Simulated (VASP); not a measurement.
# Li3ClO (P4/mmm) in VASP: further runs

Runs on Li3ClO. Level: PBEsol. Tasks: single point.

Everything below comes from runs of VASP 6.6.1. Logs are shortened: lines on timing, memory, paths and dates and some standing lists are left out, and cuts for length are marked.

### 1 The cell of the first run

The structure is tetragonal, space group P4/mmm (No. 123). The conventional cell has a = 3.895 Å, b = 3.895 Å, c = 3.935 Å, α = 90.00°, β = 90.00°, γ = 90.00°. Within 2.6 Å of Li (site symmetry mmm) lie 2 O at 1.95 Å. Li (site symmetry 4/mmm) has 2 O at 1.97 Å within 2.6 Å. Cl (site symmetry 4/mmm) has 12 Li at 2.75 to 2.77 Å and 8 O at 3.38 Å within 3.6 Å. O (site symmetry 4/mmm) has 6 Li at 1.95 to 1.97 Å within 2.6 Å.

### 2 Single point, PBEsol

The input, INCAR:

```
PREC = Accurate ; ENCUT = 520
EDIFF = 1E-7 ; ISMEAR = -1
SIGMA = 0.05 ; LREAL = F
LASPH = T ; NELM = 60
ALGO = Normal ; ISIF = 2
LWAVE = F ; LCHARG = F
GGA = PS ; NBANDS = 19
```

The input, KPOINTS:

```
regular mesh
0
Gamma
  5 5 5
```

The input, POSCAR:

```
Li3ClO
1.0
    3.8953092100      0.0000000000      0.0000000000
    0.0000000000      3.8953092100      0.0000000000
    0.0000000000      0.0000000000      3.9345234393
Li Cl O
3 1 1
Direct
    0.0000000000      0.5000000000      0.5000000000
    0.5000000000      0.0000000000      0.5000000000
    0.5000000000      0.5000000000      0.0000000000
    0.0000000000      0.0000000000      0.0000000000
    0.5000000000      0.5000000000      0.5000000000
```

Potentials or basis: VASP PAW PBE potentials, release 64 (Li_sv, Cl, O).

The run is started by

```
> cat potpaw_PBE.64/Li_sv/POTCAR potpaw_PBE.64/Cl/POTCAR potpaw_PBE.64/O/POTCAR > POTCAR
> mpirun -np 1 vasp_std > vasp.out
```

OUTCAR:

```text
PREC = Accurate
   ENCUT = 520
   EDIFF = 1E-7
   ISMEAR = -1
   LREAL = F
   LASPH = T
   NELM = 60
   ISIF = 2
   GGA = PS

 ion  position               nearest neighbor table
   1  0.000  0.500  0.500-   5 1.95   5 1.95
   2  0.500  0.000  0.500-   5 1.95   5 1.95
   3  0.500  0.500  0.000-   5 1.97   5 1.97
   4  0.000  0.000  0.000-
   5  0.500  0.500  0.500-   1 1.95   2 1.95   2 1.95   1 1.95   3 1.97   3 1.97

  LATTYP: Found a simple tetragonal cell.
 ALAT       =     3.8953092100
 C/A-ratio  =     1.0100670389

  Lattice vectors:

 A1 = (   3.8953092100,   0.0000000000,   0.0000000000)
 A2 = (   0.0000000000,   3.8953092100,   0.0000000000)
 A3 = (   0.0000000000,   0.0000000000,   3.9345234393)

Analysis of symmetry for initial positions (statically):
=====================================================================
 Subroutine PRICEL returns:
 Original cell was already a primitive cell.

 Routine SETGRP: Setting up the symmetry group for a
 simple tetragonal supercell.

 Subroutine GETGRP returns: Found 16 space group operations
 (whereof 16 operations were pure point group operations)
 out of a pool of 16 trial point group operations.

The static configuration has the point symmetry D_4h.

Analysis of symmetry for dynamics (positions and initial velocities):
=====================================================================
 Subroutine PRICEL returns:
 Original cell was already a primitive cell.

 Routine SETGRP: Setting up the symmetry group for a
 simple tetragonal supercell.

 Subroutine GETGRP returns: Found 16 space group operations
 (whereof 16 operations were pure point group operations)
 out of a pool of 16 trial point group operations.

The dynamic configuration has the point symmetry D_4h.

 Subroutine INISYM returns: Found 16 space group operations
 (whereof 16 operations are pure point group operations),
 and found     1 'primitive' translations

----------------------------------------------------------------------------------------

                                     Primitive cell

[... 82 lines left out ...]
   ICHARG =      2    charge: 1-file 2-atom 10-const
   ISPIN  =      1    spin polarized calculation?
   LNONCOLLINEAR =      F non collinear calculations
   LSORBIT =      F    spin-orbit coupling
   LASPH  =      T    aspherical Exc in radial PAW
   ENCUT  =  520.0 eV  38.22 Ry    6.18 a.u.   7.24  7.24  7.32*2*pi/ulx,y,z
   NELM   =     60;   NELMIN=  2; NELMDL= -5     # of ELM steps
   EDIFF  = 0.1E-06   stopping-criterion for ELM
   LREAL  =      F    real-space projection
   EDIFFG = 0.1E-05   stopping-criterion for IOM
   NSW    =      0    number of steps for IOM
   IBRION =     -1    ionic relax: 0-MD 1-quasi-New 2-CG
   NFREE  =      0    steps in history (QN), initial steepest desc. (CG)
   ISIF   =      2    stress and relaxation
   ISYM   =      2    0-nonsym 1-usesym 2-fastsym
   POTIM  = 0.5000    time-step for ionic-motion
   TEBEG  =    0.0;   TEEND  =   0.0 temperature during run
   PSTRESS=    0.0 pullay stress
   NELECT =      22.0000    total number of electrons
   NUPDOWN=      -1.0000    fix difference up-down
   EMIN   =  10.00;   EMAX   =-10.00  energy-range for DOS
   EFERMI =   0.00;   METHOD = LEGACY
   ISMEAR =    -1;   SIGMA  =   0.05  broadening in eV -4-tet -1-fermi 0-gaus
   EFERMI_NEDOS =   21; number of points for ismear=-14 and -15
   IALGO  =     38    algorithm
   IMIX   =      4    mixing-type and parameters
     AMIX     =   0.40;   BMIX     =  1.00
     AMIX_MAG =   1.60;   BMIX_MAG =  1.00
  volume/ion in A,a.u.               =      11.94        80.58
  Fermi-wavevector in a.u.,A,eV,Ry     =   1.173700  2.217971 18.742996  1.377571
  Thomas-Fermi vector in A             =   2.310109
   LORBIT       =      0    0 simple, 1 ext, 2 COOP (PROOUT), +10 PAW based schemes
   GGA     = PS    functional components
   LHFCALC =     F    Hartree Fock is set to
   AEXX    =    0.0000 exact exchange contribution
   IVDW    =     0    specifies the selected vdW correction
   LEPSILON=     F    determine dielectric tensor
   LRPA    =     F    only Hartree local field effects (RPA)
 non-spin polarized calculation
  energy-cutoff  :      520.00
  volume of cell :       59.70
 maximum number of plane-waves:      1616
 NGX is ok and might be reduce to    30
   NGX = 15   NGY = 15   NGZ = 15

 number of electron      21.9999975 magnetization

 Free energy of the ion-electron system (eV)
  ---------------------------------------------------
  ext. energy  EPLUGINS =         0.00000000
  ---------------------------------------------------
  free energy    TOTEN  =       -22.29982011 eV

  energy without entropy =      -22.29982011  energy(sigma->0) =      -22.29982011

 E-fermi :   2.6760     XC(G=0):  -9.2677

 val. band max:        1.5755434760   @ k =   0.4000   0.0000   0.4000
 cond. band min:       6.2376035641   @ k =   0.0000   0.0000   0.0000
 fundamental gap:      4.6620600881
 Fermi energy:         2.6759792321

 k-point     1 :       0.0000    0.0000    0.0000
  band No.  band energies     occupation
      1     -41.2314      2.00000
      2     -41.1529      2.00000
      3     -41.1217      2.00000
      4     -13.4047      2.00000
      5     -12.5339      2.00000
      6      -1.3894      2.00000
[... 373 lines left out ...]
      6      -1.9538      2.00000
[... 11 lines left out ...]
     18      13.6417      0.00000
     19      16.5118      0.00000

------------------------ aborting loop because EDIFF is reached ----------------------------------------

  FORCE on cell =-STRESS in cart. coord.  units (eV):
  Direction    XX          YY          ZZ          XY          YZ          ZX
  --------------------------------------------------------------------------------------
  -------------------------------------------------------------------------------------
  Total       -0.9083813     -0.9083813     -1.1222692      0.0000000     -0.0000000     -0.0000000
  in kB      -24.3782627    -24.3782627    -30.1183807      0.0000000     -0.0000000     -0.0000000
  external PRESSURE =     -26.2916354 kB  Pullay stress =       0.0000000 kB

 VOLUME and BASIS-vectors are now :
 -----------------------------------------------------------------------------
  energy-cutoff  :      520.00
  volume of cell :       59.70
      direct lattice vectors                 reciprocal lattice vectors
     3.895309210  0.000000000  0.000000000     0.256719030  0.000000000  0.000000000
     0.000000000  3.895309210  0.000000000     0.000000000  0.256719030  0.000000000
     0.000000000  0.000000000  3.934523439     0.000000000  0.000000000  0.254160387

 POSITION                                       TOTAL-FORCE (eV/Angst)
 -----------------------------------------------------------------------------------
      0.00000      1.94765      1.96726         0.000000      0.000000      0.000000
      1.94765      0.00000      1.96726         0.000000      0.000000      0.000000
      1.94765      1.94765      0.00000         0.000000      0.000000      0.000000
      0.00000      0.00000      0.00000         0.000000      0.000000      0.000000
      1.94765      1.94765      1.96726         0.000000      0.000000      0.000000
 -----------------------------------------------------------------------------------
    total drift:                                0.000000      0.000000      0.000000

  FREE ENERGIE OF THE ION-ELECTRON SYSTEM (eV)
  ---------------------------------------------------
  free  energy   TOTEN  =       -22.2998201128 eV

  energy  without entropy=      -22.2998201127  energy(sigma->0) =      -22.29982011
```

Wall time 16 s (1 thread of Intel Xeon Platinum 8375C at 2.90GHz (Ice Lake), shared host); peak memory 0.17 GiB.

What came out:

* Free energy: -22.2998 eV
* Band gap on the k mesh: 4.66 eV (least direct gap 4.96 eV)

Levels at points of the mesh, in eV from the valence-band top:
| k point | band 8 | band 9 | band 10 | band 11 | band 12 | band 13 | band 14 | band 15 |
| --- | --- | --- | --- | --- | --- | --- | --- | --- |
| (0.00, 0.00, 0.00) | -2.91 | -0.46 | -0.46 | -0.44 | 4.66 | 6.94 | 7.00 | 11.57 |

Caveat: the cutoff is under 1.25 times the usual one of these potentials, so pressure, stress and relaxed cells hold a basis-set (Pulay) error; the PAW data sets were made with another functional, which shifts forces and pressure a little; an odd mesh through Γ misses points on the zone boundary, where band edges can lie.

### 3 Single point, PBEsol

The input, INCAR:

```
SYSTEM = Li3ClO
PREC = Accurate ; ENCUT = 520
EDIFF = 1E-6 ; ISMEAR = -1
SIGMA = 0.05 ; LREAL = .FALSE.
LASPH = .TRUE. ; NELM = 80
ALGO = Normal ; ISIF = 2
LWAVE = .FALSE. ; LCHARG = .FALSE.
GGA = PS ; NBANDS = 19
```

The input, KPOINTS:

```
Automatic mesh
0
G
  5 5 5
  0 0 0
```

POSCAR: that of step 2 with these lines changed.

```diff
@@ -2,5 +2,5 @@
 1.0
-    3.8953092100      0.0000000000      0.0000000000
-    0.0000000000      3.8953092100      0.0000000000
-    0.0000000000      0.0000000000      3.9345234393
+    3.9213647900      0.0000000000      0.0000000000
+    0.0000000000      3.9213647900      0.0000000000
+    0.0000000000      0.0000000000      3.8824111213
 Li Cl O
```

Potentials or basis: VASP PAW PBE potentials, release 64 (Li_sv, Cl, O).

The run is started by

```
> cat potpaw_PBE.64/Li_sv/POTCAR potpaw_PBE.64/Cl/POTCAR potpaw_PBE.64/O/POTCAR > POTCAR
> mpirun -np 1 vasp_std > vasp.out
```

Run time: 16 s. Hardware: 1 thread of Intel Xeon Platinum 8375C at 2.90GHz (Ice Lake), shared host; peak memory 0.16 GiB.

Results (log left out):

* Free energy: -22.2998 eV
* Band gap on the k mesh: 4.66 eV (least direct gap 4.98 eV)

Levels at points of the mesh, in eV from the valence-band top:
```tsv
k point	band 7	band 8	band 9	band 10	band 11	band 12	band 13	band 14	band 15	band 16
(0.00, 0.00, 0.00)	-2.95	-2.89	-0.47	-0.45	-0.45	4.66	6.94	7.00	11.59	11.59
```

Caveat: the cutoff is under 1.25 times the usual one of these potentials, so pressure, stress and relaxed cells hold a basis-set (Pulay) error; the PAW data sets were made with another functional, which shifts forces and pressure a little; an odd mesh through Γ misses points on the zone boundary, where band edges can lie.

(Part 1 of 2 ends here.)
